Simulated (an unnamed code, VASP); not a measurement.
# Ti (Titanium) in two plane-wave programs, part 2 of 2

One calculation is typed for both programs; each brings its own data sets. How far apart do they land? The cell is taken from a series of runs on this material, whose earlier steps may have relaxed, scaled, displaced or heated it; both programs get it as it stands.

VASP 6.6.1 and the unnamed code.

So far. Step 3 (VASP: single point, PBEsol, pair 1): The run ends at a pressure of -0.14 GPa, with forces up to 0.17 eV/Å. Step 5 (unnamed code: single point, PBEsol, pair 2): The run ends at a pressure of 0.27 GPa, with forces up to 0.28 eV/Å.

## Step 6: VASP: single point, PBEsol, pair 2 (continued)

Level of this step: PBEsol; plane waves and PAW (Ti_sv) (VASP).

Numbers of over 12 decimals in the logs are rounded to 6 here.

OUTCAR, selected parts (step 6):

```text
  Total       -0.0205026     -0.0205026      0.0212048     -0.1492619     -0.0000000     -0.0000000
  in kB       -0.9950342     -0.9950342      1.0291098     -7.2439817     -0.0000000     -0.0000000
  external PRESSURE =      -0.3203195 kB  Pullay stress =       0.0000000 kB

 POSITION                                       TOTAL-FORCE (eV/Angst)
 -----------------------------------------------------------------------------------
     -1.54741      1.54741      1.60397         0.198692     -0.198692      0.000000
      1.54741      1.66054      1.60397        -0.198692      0.198692      0.000000
 -----------------------------------------------------------------------------------
    total drift:                                0.000000      0.000000     -0.000000

  FREE ENERGIE OF THE ION-ELECTRON SYSTEM (eV)
  ---------------------------------------------------
  free  energy   TOTEN  =       -16.4959518574 eV

  energy  without entropy=      -16.4959579525  energy(sigma->0) =      -16.49595389

[... 2 parts as in an earlier step ...]

[... 1 further part left out ...]
[key lines of the parts left out:]
E-fermi :   8.4940
```

The run ends at a pressure of -0.03 GPa, with forces up to 0.28 eV/Å.

## Step 7: Differences

Compared:

```csv
quantity,unnamed code,VASP,difference
pressure (GPa),0.27,-0.03,+0.30
```

Forces (eV/Å; atoms numbered as in POSCAR):

```csv
atom,"unnamed code x, y, z","VASP x, y, z"
Ti1,"0.199, -0.199, 0.000","0.199, -0.199, 0.000"
Ti2,"-0.199, 0.199, 0.000","-0.199, 0.199, 0.000"
```

The forces differ by 0.2 meV/Å r.m.s., which is 0.1 % of the r.m.s. force of 0.162 eV/Å (both taken over all components).

## Step 8: unnamed code: single point, PBEsol, pair 3

A single point takes one fixed geometry, so differences don't come from the geometry; what else differs is listed under the comparison.

The cell is taken from a series of runs on this material, whose earlier steps may have relaxed, scaled, displaced or heated it; both programs get it as it stands.

Input file input.yaml:

```yaml
crystal:
  lattice:
    - [-1.603974307, 1.603974307, 1.603974307]
    - [1.603974307, -1.603974307, 1.603974307]
    - [3.207948614, 3.207948614, 0.0]
  atoms:
    - { symbol: Ti, position: [-0.030859269, 0.030859269, 0.0] }
    - { symbol: Ti, position: [0.530859269, 0.469140731, 0.5] }
kpoints:
  mp_grid: { grid: [14, 14, 8] }
hamiltonian:
  xc: pbesol
scf:
  occupations: { method: methfessel_paxton, width: 0.15 }
output:
  forces: true
  stress: true
  eigenvalues: true
```

Run with:

```
$ dft run input.yaml --threads 4 --pin off --max-ram 7168MiB --backend cpu --events-out ev --progress --plain --runs-dir out
```

What it wrote:

```text
[...]
Crystal: 2 atoms, lattice volume = 33.013 Å³
Basis set: ecut = 420 eV, 649 PW (Γ), exchange–correlation on 40×40×64 points (8 copies of the dense FFT grid, shifted against one another)
Bands: 16, of which v1, the nominal top of the filled ones, is band 12 counted from 1 (11 counted from 0)
Symmetry: 8 space group operations
[...]
k-points: 285 of 1568
[...]
--- Band table (eV; the first three rows and the last of 285) ---
  k-point 0: bands = [... 8 lower, 7.7748, 11.2205, 13.3869, 14.7581, 14.9292, 14.9368, 15.1003, 16.5448]
  k-point 1: bands = [... 8 lower, 7.9153, 11.1781, 13.4208, 14.6879, 14.8366, 14.8927, 15.0500, 16.4137]
  k-point 2: bands = [... 8 lower, 8.3229, 10.9717, 13.5271, 14.3603, 14.4967, 14.7637, 15.3722, 16.2754]
  k-point 284: bands = [... 8 lower, 11.9391, 11.9391, 12.9127, 12.9127, 15.0741, 15.0741, 15.8560, 15.8560]
[key lines of the parts left out:]
SCF converged after 5 iterations
Free energy (F): -4947.646298 eV
Fermi energy:    13.812647 eV
P = ⅓ Tr σ = 0.4702 GPa (4.702 kbar)
```

Run time: 1.6 s. Hardware: 4 threads of Arm Neoverse V2, shared host.

The run ends at a pressure of 0.47 GPa, with forces up to 0.29 eV/Å.

## Step 9: VASP: single point, PBEsol, pair 3

The same cell, functional, mesh and smearing now go to VASP, with its own data sets.

Input file INCAR:

```
SYSTEM = Ti
PREC = Accurate
ENCUT = 500
EDIFF = 1E-06
NELM = 120
ISMEAR = 1
SIGMA = 0.15
LREAL = .FALSE.
ALGO = Normal
GGA = PS
NBANDS = 18
LASPH = .TRUE.
LORBIT = 11
LWAVE = .FALSE.
LCHARG = .FALSE.
ISIF = 2
GGA_COMPAT = .FALSE.
KPAR = 2
```

Input file POSCAR:

```
Ti
1.0
   -1.6039743070      1.6039743070      1.6039743070
    1.6039743070     -1.6039743070      1.6039743070
    3.2079486140      3.2079486140      0.0000000000
Ti
2
Direct
    0.9691407310      0.0308592690      0.0000000000
    0.5308592690      0.4691407310      0.5000000000
```

Input file KPOINTS:

```
Automatic mesh
0
Gamma
14 14 8
0 0 0
```

Potentials, in the order of the species: Ti_sv (PBE family, release 64).

Run with:

```
$ mpirun -np 2 vasp_std
```

What it wrote:

```text
[... set-up lines as in an earlier step ...]
 entering main loop
       N       E                     dE             d eps       ncg     rms          rms(c)
DAV:   1     0.241950656457E+03    0.24195E+03   -0.12092E+04 10260   0.161E+03
DAV:   2     0.642112108558E+01   -0.23553E+03   -0.23251E+03 10424   0.449E+02
DAV:   3    -0.179110006382E+02   -0.24332E+02   -0.24001E+02 19272   0.121E+02
DAV:   4    -0.186631985068E+02   -0.75220E+00   -0.75060E+00 11876   0.219E+01
[...]
DAV:  11    -0.165322609971E+02   -0.91839E-05   -0.19516E-04 13610   0.120E-01    0.317E-02
DAV:  12    -0.165322528121E+02    0.81850E-05   -0.20390E-05 13064   0.415E-02    0.639E-03
DAV:  13    -0.165322524141E+02    0.39799E-06   -0.24835E-06  9188   0.120E-02
   1 F= -.16532252E+02 E0= -.16532810E+02  d E =0.167417E-02
```

OUTCAR, selected parts (step 9):

```text
  Total        0.0401698      0.0401698      0.0191526     -0.4123285      0.0000000      0.0000000
  in kB        1.9495207      1.9495207      0.9295148    -20.0111334      0.0000000      0.0000000
  external PRESSURE =       1.6095187 kB  Pullay stress =       0.0000000 kB

 POSITION                                       TOTAL-FORCE (eV/Angst)
 -----------------------------------------------------------------------------------
     -1.50498      1.50498      1.60397         0.209190     -0.209190      0.000000
      1.50498      1.70297      1.60397        -0.209190      0.209190      0.000000
 -----------------------------------------------------------------------------------
    total drift:                                0.000000     -0.000000      0.000000

  FREE ENERGIE OF THE ION-ELECTRON SYSTEM (eV)
  ---------------------------------------------------
  free  energy   TOTEN  =       -16.5322524141 eV

  energy  without entropy=      -16.5339265848  energy(sigma->0) =      -16.53281047

[... 2 parts as in an earlier step ...]

[... 1 further part left out ...]
[key lines of the parts left out:]
E-fermi :   8.5016
```

The run ends at a pressure of 0.16 GPa, with forces up to 0.30 eV/Å.

## Step 10: Side by side

Compared:

```csv
quantity,unnamed code,VASP,difference
pressure (GPa),0.47,0.16,+0.31
```

Forces (eV/Å; atoms numbered as in POSCAR):

```csv
atom,"unnamed code x, y, z","VASP x, y, z"
Ti1,"0.208, -0.208, 0.000","0.209, -0.209, 0.000"
Ti2,"-0.208, 0.208, 0.000","-0.209, 0.209, 0.000"
```

The forces differ by 0.8 meV/Å r.m.s., which is 0.5 % of the r.m.s. force of 0.171 eV/Å (both taken over all components).

## Step 11: Summary of results

| Item | Value |
| --- | --- |
| r.m.s. force difference (single point, PBEsol, pair 1) | 0.12 meV/Å |
| r.m.s. force difference (single point, PBEsol, pair 2) | 0.18 meV/Å |
| r.m.s. force difference (single point, PBEsol, pair 3) | 0.77 meV/Å |

The r.m.s. force difference is 0.77 meV/Å (single point, PBEsol, pair 3), within the 12 meV/Å picked in this series as the mark of a large difference. 4 further pairs of this series are not shown here. How closely two codes agree says nothing of how well the functional describes the real material.

[Lines on the potential files, build, host, timing and source positions are cut from VASP's logs without a mark.]

[Logs are printed without paths, hosts, clocks, repeated set-up lines and the standing remarks that a program may print on its own settings, such as how far it seeks lower states.]

[Hosts, paths, dates, database ids (printed as entryN), source tags and the programs' standing remarks are cut or masked in the printed files.]

[VASP runs that did not converge can be left out without a line of their own.]
